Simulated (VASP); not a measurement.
**A point defect in Bi2Te3 (Tellurobismuthite)**

Aim: the formation energy and local structure of a point defect in Bi2Te3 (Tellurobismuthite). The start is a cell from a database of measured crystal structures.

Method: r2SCAN; plane waves and PAW (Bi, Te), in the first sound run; inputs show where later runs differ, in VASP 6.6.1.

### 1. Starting point

The structure is trigonal, space group R-3m (No. 166). The conventional cell has a = 4.386 Å, b = 4.386 Å, c = 30.497 Å, α = 90.00°, β = 90.00°, γ = 120.00°. Bi has 6 Te at 3.07 to 3.25 Å nearest. Te has 3 Bi at 3.07 Å nearest. Nearest to Te lie 6 Bi at 3.25 Å. Farther neighbours and most contacts between anions are not listed.

### 2. Relaxing the host crystal

First cell and atoms are relaxed at a raised cutoff, so that later runs start from this functional's own cell.

INCAR

```
SYSTEM = Bi2Te3
PREC = Accurate
ENCUT = 350
EDIFF = 1E-06
NELM = 120
ISMEAR = 0
SIGMA = 0.05
LREAL = .FALSE.
ALGO = Normal
METAGGA = R2SCAN
LASPH = .TRUE.
NBANDS = 20
LORBIT = 11
LWAVE = .FALSE.
LCHARG = .FALSE.
KPAR = 4
IBRION = 2
NSW = 40
ISIF = 3
EDIFFG = -0.02
POTIM = 0.4
```

POSCAR

```
Bi2Te3
1.0
    2.1930000000      1.2661291403     10.1656666667
   -2.1930000000      1.2661291403     10.1656666667
    0.0000000000     -2.5322582807     10.1656666667
Bi Te
2 3
Direct
    0.6000000000      0.6000000000      0.6000000000
    0.4000000000      0.4000000000      0.4000000000
    0.7905000000      0.7905000000      0.7905000000
    0.2095000000      0.2095000000      0.2095000000
    0.0000000000      0.0000000000      0.0000000000
```

KPOINTS

```
Automatic mesh
0
Gamma
5 5 5
0 0 0
```

The projector-augmented-wave data sets are Bi and Te (PBE family, release 64).

The run is started by

```
$ mpirun -np 4 vasp_std
```

Output:

```text
[banner, memory and clock lines left out]
running    4 mpi-ranks, on    1 nodes
[...]
|                                                                             |
|               ----> ADVICE to this user running VASP <----                  |
|                                                                             |
|     You enforced a specific xc type in the INCAR file but a different       |
|     [... a line on the potential file left out ...]
|     I HOPE YOU KNOW WHAT YOU ARE DOING!                                     |
|                                                                             |

 LDA part: xc-table for (None), standard interpolation
 POSCAR, INCAR and KPOINTS ok, starting setup
[...]
entering main loop
       N       E                     dE             d eps       ncg     rms          rms(c)
DAV:   1    -0.774093294942E+02   -0.77409E+02   -0.81964E+03   760   0.825E+02
DAV:   2    -0.190597835446E+03   -0.11319E+03   -0.11000E+03  1032   0.146E+02
DAV:   3    -0.198353693387E+03   -0.77559E+01   -0.76802E+01   916   0.420E+01
DAV:   4    -0.198559707605E+03   -0.20601E+00   -0.20556E+00  1072   0.750E+00
[...]
DAV:  13    -0.194533555849E+03   -0.34773E-05   -0.21187E-05   788   0.297E-02    0.170E-02
DAV:  14    -0.194533556938E+03   -0.10894E-05   -0.85468E-07   476   0.593E-03    0.759E-03
DAV:  15    -0.194533557566E+03   -0.62803E-06   -0.31750E-07   408   0.341E-03
   1 F= -.19453356E+03 E0= -.19453356E+03  d E =-.194534E+03
[... from here on, the cycles between the ionic steps are left out ...]
   2 F= -.19455665E+03 E0= -.19455665E+03  d E =-.230879E-01
   3 F= -.19455665E+03 E0= -.19455665E+03  d E =-.230886E-01
   4 F= -.19456760E+03 E0= -.19456760E+03  d E =-.109586E-01
   5 F= -.19457545E+03 E0= -.19457545E+03  d E =-.188047E-01
   6 F= -.19458275E+03 E0= -.19458275E+03  d E =-.730255E-02
   7 F= -.19460002E+03 E0= -.19460002E+03  d E =-.245697E-01
   8 F= -.19461667E+03 E0= -.19461667E+03  d E =-.412227E-01
   9 F= -.19461173E+03 E0= -.19461173E+03  d E =0.494602E-02
[...]
hard stop encountered!  aborting job ...
[...]
|     The electronic self-consistency was not achieved in the given           |
[...]
soft stop encountered!  aborting job ...
  10 F= -.19462066E+03 E0= -.19462066E+03  d E =-.804172E-11
 deleting file STOPCAR
```

Wall time 21 min (4 MPI ranks of AMD EPYC 7R43, shared host); peak memory 2.6 GiB.

Lines that name or quote the potential files are left out of all logs, and their timing lines are given in words.

Relaxation path:

| step | energy less that of the first step (eV) | largest force (eV/Å) | pressure (GPa) | volume (Å³) |
| --- | --- | --- | --- | --- |
| 1 | 0.0000 | 0.2720 | 1.26 | 169.36 |
| 2 | -0.0231 | 0.3771 | -0.26 | 174.64 |
| 3 | -0.0231 | 0.3767 | -0.26 | 174.61 |
| 4 | -0.0340 | 0.2642 | -0.15 | 175.02 |
| 5 | -0.0419 | 0.2363 | 0.05 | 175.72 |
| 6 | -0.0492 | 0.2108 | -0.01 | 176.27 |
| 7 | -0.0665 | 0.1270 | -0.16 | 177.92 |
| 8 | -0.0831 | 0.1043 | -0.35 | 181.19 |
| 9 | -0.0782 | 0.1331 | 0.90 | 178.06 |

| conventional cell, symmetrised | before | after | change |
| --- | --- | --- | --- |
| a (Å) | 4.386 | 4.389 | +0.1 % |
| b (Å) | 4.386 | 4.389 | +0.1 % |
| c (Å) | 30.497 | 32.027 | +5.0 % |
| volume (Å³/atom) | 33.87 | 35.61 | +5.1 % |

The atoms that moved most (Å, as changes of fractional coordinates times the final cell):

| atom | dx | dy | dz | length |
| --- | --- | --- | --- | --- |
| Te4 | 0.000 | 0.000 | 0.229 | 0.229 |
| Te3 | 0.000 | 0.000 | -0.229 | 0.229 |
| Bi1 | 0.000 | 0.000 | 0.101 | 0.101 |
| Bi2 | 0.000 | 0.000 | -0.101 | 0.101 |

The relaxed structure:

```xyz
5
Lattice="2.1943 1.2669 10.6758 -2.1943 1.2669 10.6758 0.0000 -2.5337 10.6758" Properties=species:S:1:pos:R:3 pbc="T T T"
Bi    0.0000    0.0000   19.3171
Bi    0.0000    0.0000   12.7102
Te    0.0000    0.0000   25.0884
Te    0.0000    0.0000    6.9389
Te    0.0000    0.0000    0.0000
```

The stop cut the electronic loop of the last step short, so that step is set aside; the step before it may be unsound too where the loop had begun to diverge.

The run met its time limit with a largest force of 0.13 eV/Å at its last finished step, so it is continued.

### 3. Going on with the relaxation

The relaxation goes on from where it stopped.

INCAR, as its differences from that of step 2:

```diff
@@ -20,2 +20,2 @@
 EDIFFG = -0.02
-POTIM = 0.4
+POTIM = 0.25
```

POSCAR

```
Bi2Te3
1.0
    2.2063916765      1.2738608283     10.6755507959
   -2.2063916765      1.2738608283     10.6755507959
    0.0000000000     -2.5477216567     10.6755507959
Bi Te
2 3
Direct
    0.6031444793      0.6031444793      0.6031444793
    0.3968555207      0.3968555207      0.3968555207
    0.7833448916      0.7833448916      0.7833448916
    0.2166551084      0.2166551084      0.2166551084
    0.0000000000      0.0000000000      0.0000000000
```

KPOINTS is that of step 2.

The run is started by

```
$ mpirun -np 4 vasp_std
```

Output:

```text
[banner, memory and clock lines left out]
running    4 mpi-ranks, on    1 nodes
 distrk:  each k-point on    1 cores,    4 groups
 distr:  one band on    1 cores,    1 groups

 POSCAR found type information on POSCAR BiTe
 POSCAR found :  2 types and       5 ions
 [... a notice as in an earlier step ...]

 LDA part: xc-table for (None), standard interpolation
 POSCAR, INCAR and KPOINTS ok, starting setup
 FFT: planning ... GRIDC
 FFT: planning ... GRID_SOFT
 FFT: planning ... GRID
 WAVECAR not read
 entering main loop
       N       E                     dE             d eps       ncg     rms          rms(c)
DAV:   1    -0.749674790320E+02   -0.74967E+02   -0.80122E+03   760   0.815E+02
DAV:   2    -0.189696282317E+03   -0.11473E+03   -0.11063E+03  1032   0.145E+02
DAV:   3    -0.198414200861E+03   -0.87179E+01   -0.86092E+01   888   0.435E+01
DAV:   4    -0.198669175577E+03   -0.25497E+00   -0.25469E+00  1080   0.835E+00
DAV:   5    -0.198671014163E+03   -0.18386E-02   -0.18384E-02   936   0.789E-01    0.696E+00
DAV:   6    -0.194524511711E+03    0.41465E+01   -0.15334E+00   844   0.661E+00    0.584E+00
DAV:   7    -0.194595623670E+03   -0.71112E-01   -0.36185E-01   888   0.295E+00    0.249E+00
DAV:   8    -0.194618442211E+03   -0.22819E-01   -0.52014E-02   860   0.113E+00    0.961E-01
DAV:   9    -0.194620249342E+03   -0.18071E-02   -0.34378E-03   840   0.457E-01    0.315E-01
DAV:  10    -0.194620289806E+03   -0.40464E-04   -0.18086E-03   820   0.205E-01    0.125E-01
DAV:  11    -0.194620346644E+03   -0.56838E-04   -0.35129E-04   828   0.113E-01    0.951E-02
DAV:  12    -0.194620346865E+03   -0.22084E-06   -0.35176E-05   836   0.356E-02    0.327E-02
DAV:  13    -0.194620350324E+03   -0.34591E-05   -0.27313E-05   856   0.337E-02    0.177E-02
DAV:  14    -0.194620351629E+03   -0.13049E-05   -0.13032E-06   488   0.737E-03    0.999E-03
DAV:  15    -0.194620352279E+03   -0.65061E-06   -0.43911E-07   428   0.407E-03
   1 F= -.19462035E+03 E0= -.19462035E+03  d E =-.194620E+03
 curvature:   0.00 expect dE= 0.000E+00 dE for cont linesearch  0.000E+00
 trial: gam= 0.00000 g(F)=  0.247E-03 g(S)=  0.225E-02 ort = 0.000E+00 (trialstep = 0.100E+01)
 search vector abs. value=  0.250E-02
 bond charge predicted
       N       E                     dE             d eps       ncg     rms          rms(c)
DAV:   1    -0.194622702383E+03   -0.23508E-02   -0.39167E-02   796   0.826E-01    0.237E-01
DAV:   2    -0.194622197921E+03    0.50446E-03   -0.25996E-03   848   0.250E-01    0.114E-01
DAV:   3    -0.194621866880E+03    0.33104E-03   -0.54064E-04   796   0.107E-01    0.330E-02
DAV:   4    -0.194621816796E+03    0.50084E-04   -0.98739E-05   920   0.433E-02    0.319E-02
DAV:   5    -0.194621811837E+03    0.49591E-05   -0.89049E-06  1064   0.153E-02    0.210E-02
DAV:   6    -0.194621805161E+03    0.66764E-05   -0.82506E-06   816   0.130E-02    0.516E-03
DAV:   7    -0.194621803749E+03    0.14122E-05   -0.10725E-06   404   0.561E-03    0.299E-03
DAV:   8    -0.194621803862E+03   -0.11324E-06   -0.33342E-07   404   0.344E-03
   2 F= -.19462180E+03 E0= -.19462180E+03  d E =-.145158E-02
 trial-energy change:   -0.001452  1 .order   -0.001476   -0.002501   -0.000451
 step:   1.2409(harm=  1.2197)  dis= 0.00188  next Energy=  -194.621858 (dE=-0.151E-02)
 bond charge predicted
       N       E                     dE             d eps       ncg     rms          rms(c)
DAV:   1    -0.194621904180E+03   -0.10043E-03   -0.22626E-03   796   0.199E-01    0.563E-02
DAV:   2    -0.194621875749E+03    0.28431E-04   -0.14835E-04   856   0.597E-02    0.270E-02
DAV:   3    -0.194621854836E+03    0.20913E-04   -0.30988E-05   800   0.255E-02    0.774E-03
DAV:   4    -0.194621850345E+03    0.44908E-05   -0.56103E-06   844   0.104E-02    0.766E-03
DAV:   5    -0.194621849240E+03    0.11050E-05   -0.40366E-07   392   0.389E-03    0.449E-03
DAV:   6    -0.194621847555E+03    0.16850E-05   -0.10147E-06   392   0.481E-03    0.852E-04
DAV:   7    -0.194621847595E+03   -0.40081E-07   -0.21256E-07   392   0.277E-03
   3 F= -.19462185E+03 E0= -.19462185E+03  d E =-.149532E-02
 curvature:  -0.60 expect dE=-0.870E-04 dE for cont linesearch -0.302E-06
 trial: gam= 0.07171 g(F)=  0.588E-05 g(S)=  0.138E-03 ort =-0.354E-04 (trialstep = 0.105E+01)
 search vector abs. value=  0.152E-03
 reached required accuracy - stopping structural energy minimisation
```

Elapsed: 12 min, on 4 MPI ranks; peak memory 3.3 GiB; 49 min of CPU time.

From OUTCAR (step 3):

```text
ion  position               nearest neighbor table
   1  0.603  0.603  0.603-   4 3.06   4 3.06   4 3.06   5 3.26   5 3.26   5 3.26
   2  0.397  0.397  0.397-   3 3.06   3 3.06   3 3.06   5 3.26   5 3.26   5 3.26
   3  0.783  0.783  0.783-   2 3.06   2 3.06   2 3.06
   4  0.217  0.217  0.217-   1 3.06   1 3.06   1 3.06
   5  0.000  0.000  0.000-   1 3.26   2 3.26   1 3.26   1 3.26   2 3.26   2 3.26

  LATTYP: Found a trigonal (rhomboedric) cell.
 ALAT       =    10.9753483059
 COS(alpha) =     0.9191726029

 Subroutine GETGRP returns: Found 12 space group operations
 (whereof 12 operations were pure point group operations)

The static configuration has the point symmetry D_3d.

 Found     19 irreducible k-points:

   k-points           NKPTS =     19   k-points in BZ     NKDIM =     19   number of bands    NBANDS=     20

   dimension x,y,z NGX =    70 NGY =   70 NGZ =   70
   dimension x,y,z NGXF=   140 NGYF=  140 NGZF=  140

   ENCUT  =  350.0 eV  25.72 Ry    5.07 a.u.  16.74 16.74 16.74*2*pi/ulx,y,z

   NELECT =      28.0000    total number of electrons

 k-points in reciprocal lattice and weights: Automatic mesh
   0.00000000  0.00000000  0.00000000       0.008
   0.20000000 -0.00000000  0.00000000       0.048
   0.40000000 -0.00000000  0.00000000       0.048
   0.20000000  0.20000000  0.00000000       0.048
   0.40000000  0.20000000 -0.00000000       0.096
  -0.40000000  0.20000000  0.00000000       0.096
  -0.20000000  0.20000000  0.00000000       0.048
   0.40000000  0.40000000  0.00000000       0.048
  -0.40000000  0.40000000  0.00000000       0.048
[...]
0.40000000  0.40000000  0.40000000       0.016
  -0.40000000  0.40000000  0.40000000       0.048

 average (electrostatic) potential at core
       1 -67.4012       2 -67.4012       3 -94.2538       4 -94.2538       5 -94.0765

 E-fermi :   4.7952

 k-point     1 :       0.0000    0.0000    0.0000
  band No.  band energies     occupation
    ...
     10       3.1771      2.00000
     11       3.1771      2.00000
     12       3.8716      2.00000
     13       3.8716      2.00000
     14       4.5577      2.00000
     15       5.3928      0.00000
     16       5.7988      0.00000
     17       5.7988      0.00000
     18       6.8800      0.00000
     19       7.0147      0.00000
    ...

 k-point     2 :       0.2000   -0.0000    0.0000
  band No.  band energies     occupation
    ...
     10       2.8032      2.00000
     11       3.4140      2.00000
     12       3.6840      2.00000
     13       3.8330      2.00000
     14       4.2162      2.00000
     15       6.0557      0.00000
     16       6.4240      0.00000
     17       6.4718      0.00000
     18       7.2971      0.00000
     19       7.3458      0.00000
    ...

 k-point     3 :       0.4000   -0.0000    0.0000
  band No.  band energies     occupation
    ...
     10       2.1316      2.00000
     11       2.1438      2.00000
     12       3.1473      2.00000
     13       3.7784      2.00000
     14       4.0305      2.00000
     15       5.8220      0.00000
     16       6.4391      0.00000
     17       7.1822      0.00000
     18       7.8406      0.00000
     19       8.3661      0.00000
    ...

  Total       -0.0972776     -0.0972776      0.0985172      0.0000000     -0.0000000     -0.0000000
  in kB       -0.8599568     -0.8599568      0.8709149      0.0000000     -0.0000000     -0.0000000
  external PRESSURE =      -0.2829996 kB  Pullay stress =       0.0000000 kB

  energy-cutoff  :      350.00
  volume of cell :      181.24
      direct lattice vectors                 reciprocal lattice vectors
     2.210087390  1.275994550 10.711178001     0.226235398  0.130617068  0.031120138
    -2.210087390  1.275994550 10.711178001    -0.226235398  0.130617068  0.031120138
     0.000000000 -2.551989099 10.711178001     0.000000000 -0.261234136  0.031120138

 POSITION                                       TOTAL-FORCE (eV/Angst)
 -----------------------------------------------------------------------------------
      0.00000     -0.00000     19.38219        -0.000000      0.000000     -0.003874
      0.00000     -0.00000     12.75134         0.000000     -0.000000      0.003874
      0.00000     -0.00000     25.17352        -0.000000      0.000000     -0.010336
      0.00000     -0.00000      6.96001         0.000000     -0.000000      0.010336
      0.00000      0.00000      0.00000         0.000000     -0.000000      0.000000
 -----------------------------------------------------------------------------------
    total drift:                               -0.000000     -0.000000      0.000000

  FREE ENERGIE OF THE ION-ELECTRON SYSTEM (eV)
  ---------------------------------------------------
  free  energy   TOTEN  =      -194.6218475951 eV

  energy  without entropy=     -194.6218475951  energy(sigma->0) =     -194.62184760

 reached required accuracy - stopping structural energy minimisation

 total charge
# of ion       s       p       d       tot
------------------------------------------
    1        1.762   1.546   0.128   3.437
    2        1.762   1.546   0.128   3.437
    3        1.401   1.962   0.020   3.383
    4        1.401   1.962   0.020   3.383
    5        1.382   2.028   0.021   3.430
--------------------------------------------------
tot          7.708   9.045   0.316  17.069

[... 3 further parts left out ...]
```

CONTCAR:

```
Bi2Te3
   1.00000000000000
     2.2100873902768741    1.2759945496435998   10.7111780005800483
    -2.2100873902768741    1.2759945496435998   10.7111780005800483
     0.0000000000000000   -2.5519890993877006   10.7111780005800874
  Bi              Te
     2     3
Direct
     0.6031765725892665    0.6031765725892665    0.6031765725892665
     0.3968234274107336    0.3968234274107336    0.3968234274107336
     0.7834034721746919    0.7834034721746919    0.7834034721746919
     0.2165965278253081    0.2165965278253081    0.2165965278253081
     0.0000000000000000    0.0000000000000000    0.0000000000000000
```

The gap is read on the k-mesh alone, so it is an upper bound where the band edges lie off the mesh. The PAW data sets were made with PBE, which is usual practice but a small mismatch for other functionals. The data set Bi keeps the semicore shell frozen, which is cheaper and a little less accurate. The run keeps the 12 symmetry operations of its start, so it cannot find a distortion of lower symmetry.

Step by step:

| step | energy less that of the first step (eV) | largest force (eV/Å) | pressure (GPa) | volume (Å³) |
| --- | --- | --- | --- | --- |
| 1 | 0.0000 | 0.0627 | 0.33 | 180.03 |
| 2 | -0.0015 | 0.0037 | 0.04 | 181.00 |
| 3 | -0.0015 | 0.0103 | -0.03 | 181.24 |

| conventional cell, symmetrised | before | after | change |
| --- | --- | --- | --- |
| a (Å) | 4.413 | 4.420 | +0.2 % |
| b (Å) | 4.413 | 4.420 | +0.2 % |
| c (Å) | 32.027 | 32.134 | +0.3 % |
| volume (Å³/atom) | 36.01 | 36.25 | +0.7 % |

The relaxed structure:

```xyz
5
Lattice="2.2101 1.2760 10.7112 -2.2101 1.2760 10.7112 0.0000 -2.5520 10.7112" Properties=species:S:1:pos:R:3 pbc="T T T"
Bi    0.0000    0.0000   19.3822
Bi    0.0000    0.0000   12.7513
Te    0.0000    0.0000   25.1735
Te    0.0000    0.0000    6.9600
Te    0.0000    0.0000    0.0000
```

Numbers from this step:

| Property | Result |
| --- | --- |
| electronic cycles | 30 |
| electrons | 28 |
| free energy (TOTEN) | -194.6218 eV |
| Fermi energy | 4.795 eV |
| labelled metallic, from the levels on this mesh | no |
| gap on the k-mesh | 0.8351 eV |
| least direct gap on the k-mesh | 0.8351 eV |

The run ended after 3 ionic steps, 0.001 eV below its first step, once forces and stress met EDIFFG = -0.02.

(Continued in part 2 of 3.)

[Lines on the potential files, build, host, timing and source positions are cut from VASP's logs without a mark.]

[Logs are printed without paths, hosts, clocks, repeated set-up lines and the standing remarks that a program may print on its own settings, such as how far it seeks lower states.]

[Hosts, paths, dates, database ids (printed as entryN), source tags and the programs' standing remarks are cut or masked in the printed files.]

[In band tables of VASP the shares of atoms and orbitals are scaled to a sum of 1 inside the atoms' spheres.]

[Runs that stopped without an error message from VASP are left out.]
